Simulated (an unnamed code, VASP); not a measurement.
# Cross-check of Sn between VASP and the unnamed code, part 4 of 5

Aim: how closely do two programs agree when they are given the same cell, functional and k mesh? Of the first pair: The structure shown is the start of the unnamed-code relaxation below; VASP solves that cell, so the two are compared at the walk's first step.

VASP 6.6.1 and the unnamed code.

So far. Step 3 (VASP: single point, r2SCAN, start cell, pair 1): The run ends at a pressure of 1.68 GPa, with forces up to 0.11 eV/Å.

## 6. VASP: single point, r2SCAN, cell relaxed in part, pair 2

Level of this step: r2SCAN; plane waves and PAW (Sn_d) (VASP).

The same cell, functional, mesh and smearing now go to VASP, with its own data sets.

Contents of INCAR:

```
SYSTEM = Sn
PREC = Accurate
ENCUT = 550
EDIFF = 1E-06
NELM = 120
ISMEAR = 0
SIGMA = 0.015
LREAL = .FALSE.
ALGO = Normal
METAGGA = R2SCAN
LASPH = .TRUE.
NBANDS = 20
LORBIT = 11
LWAVE = .FALSE.
LCHARG = .FALSE.
ISIF = 2
ISYM = 2
GGA_COMPAT = .FALSE.
EFERMI = MIDGAP
LMIXTAU = .TRUE.
KPAR = 2
```

Contents of POSCAR:

```
Sn
1.0
    0.0652602092      3.2835154122      3.2835154122
    3.2835154122      0.0652602092      3.2835154122
    3.2835154122      3.2835154122      0.0652602092
Sn
2
Direct
    0.5015250593      0.5015250593      0.5015250593
    0.7484749407      0.7484749407      0.7484749407
```

Contents of KPOINTS:

```
Points of the shifted mesh
1728
Reciprocal
 0.0416666667  0.0416666667  0.0416666667 1
 0.0416666667  0.0416666667  0.1250000000 1
 0.0416666667  0.0416666667  0.2083333333 1
 0.0416666667  0.0416666667  0.2916666667 1
 0.0416666667  0.0416666667  0.3750000000 1
 0.0416666667  0.0416666667  0.4583333333 1
 0.0416666667  0.0416666667  0.5416666667 1
 0.0416666667  0.0416666667  0.6250000000 1
 0.0416666667  0.0416666667  0.7083333333 1
 0.0416666667  0.0416666667  0.7916666667 1
 0.0416666667  0.0416666667  0.8750000000 1
 0.0416666667  0.0416666667  0.9583333333 1
 0.0416666667  0.1250000000  0.0416666667 1
 0.0416666667  0.1250000000  0.1250000000 1
 0.0416666667  0.1250000000  0.2083333333 1
 0.0416666667  0.1250000000  0.2916666667 1
 0.0416666667  0.1250000000  0.3750000000 1
 0.0416666667  0.1250000000  0.4583333333 1
 0.0416666667  0.1250000000  0.5416666667 1
 0.0416666667  0.1250000000  0.6250000000 1
 0.0416666667  0.1250000000  0.7083333333 1
 0.0416666667  0.1250000000  0.7916666667 1
 0.0416666667  0.1250000000  0.8750000000 1
 0.0416666667  0.1250000000  0.9583333333 1
 0.0416666667  0.2083333333  0.0416666667 1
 0.0416666667  0.2083333333  0.1250000000 1
 0.0416666667  0.2083333333  0.2083333333 1
 0.0416666667  0.2083333333  0.2916666667 1
 0.0416666667  0.2083333333  0.3750000000 1
 0.0416666667  0.2083333333  0.4583333333 1
 0.0416666667  0.2083333333  0.5416666667 1
 0.0416666667  0.2083333333  0.6250000000 1
 0.0416666667  0.2083333333  0.7083333333 1
 0.0416666667  0.2083333333  0.7916666667 1
 0.0416666667  0.2083333333  0.8750000000 1
 0.0416666667  0.2083333333  0.9583333333 1
 0.0416666667  0.2916666667  0.0416666667 1
 0.0416666667  0.2916666667  0.1250000000 1
 0.0416666667  0.2916666667  0.2083333333 1
 0.0416666667  0.2916666667  0.2916666667 1
 0.0416666667  0.2916666667  0.3750000000 1
 0.0416666667  0.2916666667  0.4583333333 1
 0.0416666667  0.2916666667  0.5416666667 1
 0.0416666667  0.2916666667  0.6250000000 1
 0.0416666667  0.2916666667  0.7083333333 1
 0.0416666667  0.2916666667  0.7916666667 1
 0.0416666667  0.2916666667  0.8750000000 1
 0.0416666667  0.2916666667  0.9583333333 1
 0.0416666667  0.3750000000  0.0416666667 1
 0.0416666667  0.3750000000  0.1250000000 1
 0.0416666667  0.3750000000  0.2083333333 1
 0.0416666667  0.3750000000  0.2916666667 1
 0.0416666667  0.3750000000  0.3750000000 1
 0.0416666667  0.3750000000  0.4583333333 1
 0.0416666667  0.3750000000  0.5416666667 1
 0.0416666667  0.3750000000  0.6250000000 1
 0.0416666667  0.3750000000  0.7083333333 1
 0.0416666667  0.3750000000  0.7916666667 1
 0.0416666667  0.3750000000  0.8750000000 1
 0.0416666667  0.3750000000  0.9583333333 1
 0.0416666667  0.4583333333  0.0416666667 1
 0.0416666667  0.4583333333  0.1250000000 1
 0.0416666667  0.4583333333  0.2083333333 1
 0.0416666667  0.4583333333  0.2916666667 1
 0.0416666667  0.4583333333  0.3750000000 1
 0.0416666667  0.4583333333  0.4583333333 1
 0.0416666667  0.4583333333  0.5416666667 1
 0.0416666667  0.4583333333  0.6250000000 1
 0.0416666667  0.4583333333  0.7083333333 1
 0.0416666667  0.4583333333  0.7916666667 1
 0.0416666667  0.4583333333  0.8750000000 1
 0.0416666667  0.4583333333  0.9583333333 1
 0.0416666667  0.5416666667  0.0416666667 1
 0.0416666667  0.5416666667  0.1250000000 1
 0.0416666667  0.5416666667  0.2083333333 1
 0.0416666667  0.5416666667  0.2916666667 1
 0.0416666667  0.5416666667  0.3750000000 1
 0.0416666667  0.5416666667  0.4583333333 1
 0.0416666667  0.5416666667  0.5416666667 1
 0.0416666667  0.5416666667  0.6250000000 1
 0.0416666667  0.5416666667  0.7083333333 1
 0.0416666667  0.5416666667  0.7916666667 1
 0.0416666667  0.5416666667  0.8750000000 1
 0.0416666667  0.5416666667  0.9583333333 1
 0.0416666667  0.6250000000  0.0416666667 1
 0.0416666667  0.6250000000  0.1250000000 1
 0.0416666667  0.6250000000  0.2083333333 1
 0.0416666667  0.6250000000  0.2916666667 1
 0.0416666667  0.6250000000  0.3750000000 1
 0.0416666667  0.6250000000  0.4583333333 1
 0.0416666667  0.6250000000  0.5416666667 1
 0.0416666667  0.6250000000  0.6250000000 1
 0.0416666667  0.6250000000  0.7083333333 1
 0.0416666667  0.6250000000  0.7916666667 1
 0.0416666667  0.6250000000  0.8750000000 1
 0.0416666667  0.6250000000  0.9583333333 1
 0.0416666667  0.7083333333  0.0416666667 1
 0.0416666667  0.7083333333  0.1250000000 1
 0.0416666667  0.7083333333  0.2083333333 1
 0.0416666667  0.7083333333  0.2916666667 1
 0.0416666667  0.7083333333  0.3750000000 1
 0.0416666667  0.7083333333  0.4583333333 1
 0.0416666667  0.7083333333  0.5416666667 1
 0.0416666667  0.7083333333  0.6250000000 1
 0.0416666667  0.7083333333  0.7083333333 1
 0.0416666667  0.7083333333  0.7916666667 1
 0.0416666667  0.7083333333  0.8750000000 1
 0.0416666667  0.7083333333  0.9583333333 1
 0.0416666667  0.7916666667  0.0416666667 1
 0.0416666667  0.7916666667  0.1250000000 1
 0.0416666667  0.7916666667  0.2083333333 1
 0.0416666667  0.7916666667  0.2916666667 1
[... 1390 lines left out ...]
 0.8750000000  0.4583333333  0.1250000000 1
 0.8750000000  0.4583333333  0.2083333333 1
 0.8750000000  0.4583333333  0.2916666667 1
 0.8750000000  0.4583333333  0.3750000000 1
 0.8750000000  0.4583333333  0.4583333333 1
 0.8750000000  0.4583333333  0.5416666667 1
 0.8750000000  0.4583333333  0.6250000000 1
 0.8750000000  0.4583333333  0.7083333333 1
 0.8750000000  0.4583333333  0.7916666667 1
 0.8750000000  0.4583333333  0.8750000000 1
 0.8750000000  0.4583333333  0.9583333333 1
 0.8750000000  0.5416666667  0.0416666667 1
 0.8750000000  0.5416666667  0.1250000000 1
 0.8750000000  0.5416666667  0.2083333333 1
 0.8750000000  0.5416666667  0.2916666667 1
 0.8750000000  0.5416666667  0.3750000000 1
 0.8750000000  0.5416666667  0.4583333333 1
 0.8750000000  0.5416666667  0.5416666667 1
 0.8750000000  0.5416666667  0.6250000000 1
 0.8750000000  0.5416666667  0.7083333333 1
 0.8750000000  0.5416666667  0.7916666667 1
 0.8750000000  0.5416666667  0.8750000000 1
 0.8750000000  0.5416666667  0.9583333333 1
 0.8750000000  0.6250000000  0.0416666667 1
 0.8750000000  0.6250000000  0.1250000000 1
 0.8750000000  0.6250000000  0.2083333333 1
 0.8750000000  0.6250000000  0.2916666667 1
 0.8750000000  0.6250000000  0.3750000000 1
 0.8750000000  0.6250000000  0.4583333333 1
 0.8750000000  0.6250000000  0.5416666667 1
 0.8750000000  0.6250000000  0.6250000000 1
 0.8750000000  0.6250000000  0.7083333333 1
 0.8750000000  0.6250000000  0.7916666667 1
 0.8750000000  0.6250000000  0.8750000000 1
 0.8750000000  0.6250000000  0.9583333333 1
 0.8750000000  0.7083333333  0.0416666667 1
 0.8750000000  0.7083333333  0.1250000000 1
 0.8750000000  0.7083333333  0.2083333333 1
 0.8750000000  0.7083333333  0.2916666667 1
 0.8750000000  0.7083333333  0.3750000000 1
 0.8750000000  0.7083333333  0.4583333333 1
 0.8750000000  0.7083333333  0.5416666667 1
 0.8750000000  0.7083333333  0.6250000000 1
 0.8750000000  0.7083333333  0.7083333333 1
 0.8750000000  0.7083333333  0.7916666667 1
 0.8750000000  0.7083333333  0.8750000000 1
 0.8750000000  0.7083333333  0.9583333333 1
 0.8750000000  0.7916666667  0.0416666667 1
 0.8750000000  0.7916666667  0.1250000000 1
 0.8750000000  0.7916666667  0.2083333333 1
 0.8750000000  0.7916666667  0.2916666667 1
 0.8750000000  0.7916666667  0.3750000000 1
 0.8750000000  0.7916666667  0.4583333333 1
 0.8750000000  0.7916666667  0.5416666667 1
 0.8750000000  0.7916666667  0.6250000000 1
 0.8750000000  0.7916666667  0.7083333333 1
 0.8750000000  0.7916666667  0.7916666667 1
 0.8750000000  0.7916666667  0.8750000000 1
 0.8750000000  0.7916666667  0.9583333333 1
 0.8750000000  0.8750000000  0.0416666667 1
 0.8750000000  0.8750000000  0.1250000000 1
 0.8750000000  0.8750000000  0.2083333333 1
 0.8750000000  0.8750000000  0.2916666667 1
 0.8750000000  0.8750000000  0.3750000000 1
 0.8750000000  0.8750000000  0.4583333333 1
 0.8750000000  0.8750000000  0.5416666667 1
 0.8750000000  0.8750000000  0.6250000000 1
 0.8750000000  0.8750000000  0.7083333333 1
 0.8750000000  0.8750000000  0.7916666667 1
 0.8750000000  0.8750000000  0.8750000000 1
 0.8750000000  0.8750000000  0.9583333333 1
 0.8750000000  0.9583333333  0.0416666667 1
 0.8750000000  0.9583333333  0.1250000000 1
 0.8750000000  0.9583333333  0.2083333333 1
 0.8750000000  0.9583333333  0.2916666667 1
 0.8750000000  0.9583333333  0.3750000000 1
 0.8750000000  0.9583333333  0.4583333333 1
 0.8750000000  0.9583333333  0.5416666667 1
 0.8750000000  0.9583333333  0.6250000000 1
 0.8750000000  0.9583333333  0.7083333333 1
 0.8750000000  0.9583333333  0.7916666667 1
 0.8750000000  0.9583333333  0.8750000000 1
 0.8750000000  0.9583333333  0.9583333333 1
 0.9583333333  0.0416666667  0.0416666667 1
 0.9583333333  0.0416666667  0.1250000000 1
 0.9583333333  0.0416666667  0.2083333333 1
 0.9583333333  0.0416666667  0.2916666667 1
 0.9583333333  0.0416666667  0.3750000000 1
 0.9583333333  0.0416666667  0.4583333333 1
 0.9583333333  0.0416666667  0.5416666667 1
 0.9583333333  0.0416666667  0.6250000000 1
 0.9583333333  0.0416666667  0.7083333333 1
 0.9583333333  0.0416666667  0.7916666667 1
 0.9583333333  0.0416666667  0.8750000000 1
 0.9583333333  0.0416666667  0.9583333333 1
 0.9583333333  0.1250000000  0.0416666667 1
 0.9583333333  0.1250000000  0.1250000000 1
 0.9583333333  0.1250000000  0.2083333333 1
 0.9583333333  0.1250000000  0.2916666667 1
 0.9583333333  0.1250000000  0.3750000000 1
 0.9583333333  0.1250000000  0.4583333333 1
 0.9583333333  0.1250000000  0.5416666667 1
 0.9583333333  0.1250000000  0.6250000000 1
 0.9583333333  0.1250000000  0.7083333333 1
 0.9583333333  0.1250000000  0.7916666667 1
 0.9583333333  0.1250000000  0.8750000000 1
 0.9583333333  0.1250000000  0.9583333333 1
 0.9583333333  0.2083333333  0.0416666667 1
 0.9583333333  0.2083333333  0.1250000000 1
 0.9583333333  0.2083333333  0.2083333333 1
 0.9583333333  0.2083333333  0.2916666667 1
 0.9583333333  0.2083333333  0.3750000000 1
 0.9583333333  0.2083333333  0.4583333333 1
 0.9583333333  0.2083333333  0.5416666667 1
 0.9583333333  0.2083333333  0.6250000000 1
 0.9583333333  0.2083333333  0.7083333333 1
 0.9583333333  0.2083333333  0.7916666667 1
 0.9583333333  0.2083333333  0.8750000000 1
 0.9583333333  0.2083333333  0.9583333333 1
 0.9583333333  0.2916666667  0.0416666667 1
 0.9583333333  0.2916666667  0.1250000000 1
 0.9583333333  0.2916666667  0.2083333333 1
 0.9583333333  0.2916666667  0.2916666667 1
 0.9583333333  0.2916666667  0.3750000000 1
 0.9583333333  0.2916666667  0.4583333333 1
 0.9583333333  0.2916666667  0.5416666667 1
 0.9583333333  0.2916666667  0.6250000000 1
 0.9583333333  0.2916666667  0.7083333333 1
 0.9583333333  0.2916666667  0.7916666667 1
 0.9583333333  0.2916666667  0.8750000000 1
 0.9583333333  0.2916666667  0.9583333333 1
 0.9583333333  0.3750000000  0.0416666667 1
 0.9583333333  0.3750000000  0.1250000000 1
 0.9583333333  0.3750000000  0.2083333333 1
 0.9583333333  0.3750000000  0.2916666667 1
 0.9583333333  0.3750000000  0.3750000000 1
 0.9583333333  0.3750000000  0.4583333333 1
 0.9583333333  0.3750000000  0.5416666667 1
 0.9583333333  0.3750000000  0.6250000000 1
 0.9583333333  0.3750000000  0.7083333333 1
 0.9583333333  0.3750000000  0.7916666667 1
 0.9583333333  0.3750000000  0.8750000000 1
 0.9583333333  0.3750000000  0.9583333333 1
 0.9583333333  0.4583333333  0.0416666667 1
 0.9583333333  0.4583333333  0.1250000000 1
 0.9583333333  0.4583333333  0.2083333333 1
 0.9583333333  0.4583333333  0.2916666667 1
 0.9583333333  0.4583333333  0.3750000000 1
 0.9583333333  0.4583333333  0.4583333333 1
 0.9583333333  0.4583333333  0.5416666667 1
 0.9583333333  0.4583333333  0.6250000000 1
 0.9583333333  0.4583333333  0.7083333333 1
 0.9583333333  0.4583333333  0.7916666667 1
 0.9583333333  0.4583333333  0.8750000000 1
 0.9583333333  0.4583333333  0.9583333333 1
 0.9583333333  0.5416666667  0.0416666667 1
 0.9583333333  0.5416666667  0.1250000000 1
 0.9583333333  0.5416666667  0.2083333333 1
 0.9583333333  0.5416666667  0.2916666667 1
 0.9583333333  0.5416666667  0.3750000000 1
 0.9583333333  0.5416666667  0.4583333333 1
 0.9583333333  0.5416666667  0.5416666667 1
 0.9583333333  0.5416666667  0.6250000000 1
 0.9583333333  0.5416666667  0.7083333333 1
 0.9583333333  0.5416666667  0.7916666667 1
 0.9583333333  0.5416666667  0.8750000000 1
 0.9583333333  0.5416666667  0.9583333333 1
 0.9583333333  0.6250000000  0.0416666667 1
 0.9583333333  0.6250000000  0.1250000000 1
 0.9583333333  0.6250000000  0.2083333333 1
 0.9583333333  0.6250000000  0.2916666667 1
 0.9583333333  0.6250000000  0.3750000000 1
 0.9583333333  0.6250000000  0.4583333333 1
 0.9583333333  0.6250000000  0.5416666667 1
 0.9583333333  0.6250000000  0.6250000000 1
 0.9583333333  0.6250000000  0.7083333333 1
 0.9583333333  0.6250000000  0.7916666667 1
 0.9583333333  0.6250000000  0.8750000000 1
 0.9583333333  0.6250000000  0.9583333333 1
 0.9583333333  0.7083333333  0.0416666667 1
 0.9583333333  0.7083333333  0.1250000000 1
 0.9583333333  0.7083333333  0.2083333333 1
 0.9583333333  0.7083333333  0.2916666667 1
 0.9583333333  0.7083333333  0.3750000000 1
 0.9583333333  0.7083333333  0.4583333333 1
 0.9583333333  0.7083333333  0.5416666667 1
 0.9583333333  0.7083333333  0.6250000000 1
 0.9583333333  0.7083333333  0.7083333333 1
 0.9583333333  0.7083333333  0.7916666667 1
 0.9583333333  0.7083333333  0.8750000000 1
 0.9583333333  0.7083333333  0.9583333333 1
 0.9583333333  0.7916666667  0.0416666667 1
 0.9583333333  0.7916666667  0.1250000000 1
 0.9583333333  0.7916666667  0.2083333333 1
 0.9583333333  0.7916666667  0.2916666667 1
 0.9583333333  0.7916666667  0.3750000000 1
 0.9583333333  0.7916666667  0.4583333333 1
 0.9583333333  0.7916666667  0.5416666667 1
 0.9583333333  0.7916666667  0.6250000000 1
 0.9583333333  0.7916666667  0.7083333333 1
 0.9583333333  0.7916666667  0.7916666667 1
 0.9583333333  0.7916666667  0.8750000000 1
 0.9583333333  0.7916666667  0.9583333333 1
 0.9583333333  0.8750000000  0.0416666667 1
 0.9583333333  0.8750000000  0.1250000000 1
 0.9583333333  0.8750000000  0.2083333333 1
 0.9583333333  0.8750000000  0.2916666667 1
 0.9583333333  0.8750000000  0.3750000000 1
 0.9583333333  0.8750000000  0.4583333333 1
 0.9583333333  0.8750000000  0.5416666667 1
 0.9583333333  0.8750000000  0.6250000000 1
 0.9583333333  0.8750000000  0.7083333333 1
 0.9583333333  0.8750000000  0.7916666667 1
 0.9583333333  0.8750000000  0.8750000000 1
 0.9583333333  0.8750000000  0.9583333333 1
 0.9583333333  0.9583333333  0.0416666667 1
 0.9583333333  0.9583333333  0.1250000000 1
 0.9583333333  0.9583333333  0.2083333333 1
 0.9583333333  0.9583333333  0.2916666667 1
 0.9583333333  0.9583333333  0.3750000000 1
 0.9583333333  0.9583333333  0.4583333333 1
 0.9583333333  0.9583333333  0.5416666667 1
 0.9583333333  0.9583333333  0.6250000000 1
 0.9583333333  0.9583333333  0.7083333333 1
 0.9583333333  0.9583333333  0.7916666667 1
 0.9583333333  0.9583333333  0.8750000000 1
 0.9583333333  0.9583333333  0.9583333333 1
```

PAW data sets: Sn_d (PBE family, release 64).

Launch:

```sh
$ mpirun -np 2 vasp_std
```

Numbers of over 12 decimals in the logs are rounded to 6 here.

What it wrote:

```text
[banner, memory and clock lines left out]
running    2 mpi-ranks, on    1 nodes
[...]
[... a notice as in an earlier step ...]

 LDA part: xc-table for (None), standard interpolation
 POSCAR, INCAR and KPOINTS ok, starting setup
[...]
entering main loop
       N       E                     dE             d eps       ncg     rms          rms(c)
DAV:   1     0.187497909861E+03    0.18750E+03   -0.15870E+04 69428   0.216E+03
DAV:   2    -0.287259700004E+02   -0.21622E+03   -0.21227E+03 69304   0.467E+02
DAV:   3    -0.528734249924E+02   -0.24147E+02   -0.23992E+02 78672   0.150E+02
DAV:   4    -0.536678312905E+02   -0.79441E+00   -0.79400E+00 78820   0.303E+01
[...]
DAV:  17    -0.494786438915E+02   -0.10705E-05   -0.30035E-06 57300   0.175E-02    0.167E-03
DAV:  18    -0.494786462914E+02   -0.23999E-05   -0.13781E-06 57672   0.146E-02    0.837E-04
DAV:  19    -0.494786463476E+02   -0.56198E-07   -0.14424E-07 44600   0.547E-03
   1 F= -.49478646E+02 E0= -.49478646E+02  d E =-.769606E-20
```

OUTCAR, selected parts (step 6):

```text
  Total        0.5778455      0.5778455      0.5778455     -0.3044754     -0.3044754     -0.3044754
  in kB       13.4777625     13.4777625     13.4777625     -7.1016344     -7.1016344     -7.1016344
  external PRESSURE =      13.4777625 kB  Pullay stress =       0.0000000 kB

 POSITION                                       TOTAL-FORCE (eV/Angst)
 -----------------------------------------------------------------------------------
      3.32626      3.32626      3.32626        -0.000637     -0.000637     -0.000637
      4.96410      4.96410      4.96410         0.000637      0.000637      0.000637
 -----------------------------------------------------------------------------------
    total drift:                               -0.000000     -0.000000     -0.000000

  FREE ENERGIE OF THE ION-ELECTRON SYSTEM (eV)
  ---------------------------------------------------
  free  energy   TOTEN  =       -49.4786463476 eV

  energy  without entropy=      -49.4786463476  energy(sigma->0) =      -49.47864635

[... 1 part as in an earlier step ...]

[... 2 further parts left out ...]
[key lines of the parts left out:]
E-fermi :   5.6685
```

The run ends at a pressure of 1.35 GPa, with forces up to 0.0011 eV/Å.

## 7. Side by side

What differs besides the data sets and the points named for the pairs above, as far as they apply: the cutoff is 500 eV in the unnamed code and 550 eV in VASP; the unnamed code's pressure holds a Pulay correction, VASP's none. Total energies have different zeros and are not compared.

Compared:

```
              quantity  unnamed  VASP  difference
        pressure (GPa)    1.42   1.35       +0.07
gap on the k mesh (eV)   0.183  0.181      +0.002
```

A gap on the mesh is an upper bound, since the band edges may lie between its points.

## 8. The unnamed code: relaxation, r2SCAN

The two programs are compared at the cell with which this relaxation starts, whose forces are those of its first step. The cell compared in this pair holds 69.42 Å³, against 68.69 Å³ for the pair before.

The structure compared here is the start of the unnamed-code relaxation; VASP solves that cell, so the two are compared at the walk's first step.

Contents of input.yaml:

```yaml
crystal:
  lattice:
    - [0.0218928925, 3.2729874343, 3.2729874343]
    - [3.2729874343, 0.0218928925, 3.2729874343]
    - [3.2729874343, 3.2729874343, 0.0218928925]
  atoms:
    - { symbol: Sn, position: [0.4999641381, 0.4999641381, 0.4999641381] }
    - { symbol: Sn, position: [0.7500358619, 0.7500358619, 0.7500358619] }
  conventional_axes: [[-1, 1, 0], [0, -1, 1], [1, 1, 1]]
kpoints:
  mp_grid: { grid: [12, 12, 12], shift: [0.5, 0.5, 0.5] }
hamiltonian:
  xc: r2scan
  pseudopotentials: { kind: paw, paw: { folder: soft_1 } }
scf:
  occupations: { method: gaussian, width: 0.015 }
output:
  forces: true
  stress: true
  eigenvalues: true
relax:
  adjacent_minimum: "off"
  f_tol: 0.001
  max_steps: 60
  cell: { stress_tol: 0.01, fix: [a, b, angles] }
```

Launch:

```sh
$ dft run input.yaml --threads 4 --pin off --max-ram 10240MiB --backend cpu --events-out ev --progress --plain --runs-dir out
```

What it wrote:

```text
[...]
Crystal: 2 atoms, lattice volume = 69.420 Å³
Basis set: ecut = 500 eV, 1807 PW (Γ), exchange–correlation on 144×144×144 points (64 copies of the dense FFT grid, shifted against one another)
Bands: 18, of which v1, the nominal top of the filled ones, is band 14 counted from 1 (13 counted from 0)
Symmetry: 12 space group operations
[...]
k-points: 182 of 1728
[...]
k-point 181: bands = [... 10 lower, -1.7514, 1.0346, 5.7548, 6.2924, 8.4026, 10.8775, 11.1761, 13.8371]
--- Relaxed structure (5 steps of the walk, 4 accepted, 1 SCFs on fresh bases) ---
[...]
cell:  # Å, volume = 69.7484 Å³
    - [0.032255, 3.283350, 3.283350]
    - [3.283350, 0.032255, 3.283350]
    - [3.283350, 3.283350, 0.032255]
  atoms:
    - { symbol: Sn, position: [0.500725, 0.500725, 0.500725] }
    - { symbol: Sn, position: [0.749275, 0.749275, 0.749275] }
[key lines of the parts left out:]
SCF converged after 5 iterations
Free energy (F): -12077.405908 eV
Fermi energy:    7.683017 eV
P = ⅓ Tr σ = 0.6860 GPa (6.860 kbar)
```

It took 91 s on 4 threads of Arm Neoverse N1, shared host; peak memory 0.75 GiB.

(Part 4 of 5 ends here.)

[Lines on the potential files, build, host, timing and source positions are cut from VASP's logs without a mark.]

[Logs are printed without paths, hosts, clocks, repeated set-up lines and the standing remarks that a program may print on its own settings, such as how far it seeks lower states.]

[Hosts, paths, dates, database ids (printed as entryN), source tags and the programs' standing remarks are cut or masked in the printed files.]

[VASP runs that did not converge can be left out without a line of their own.]
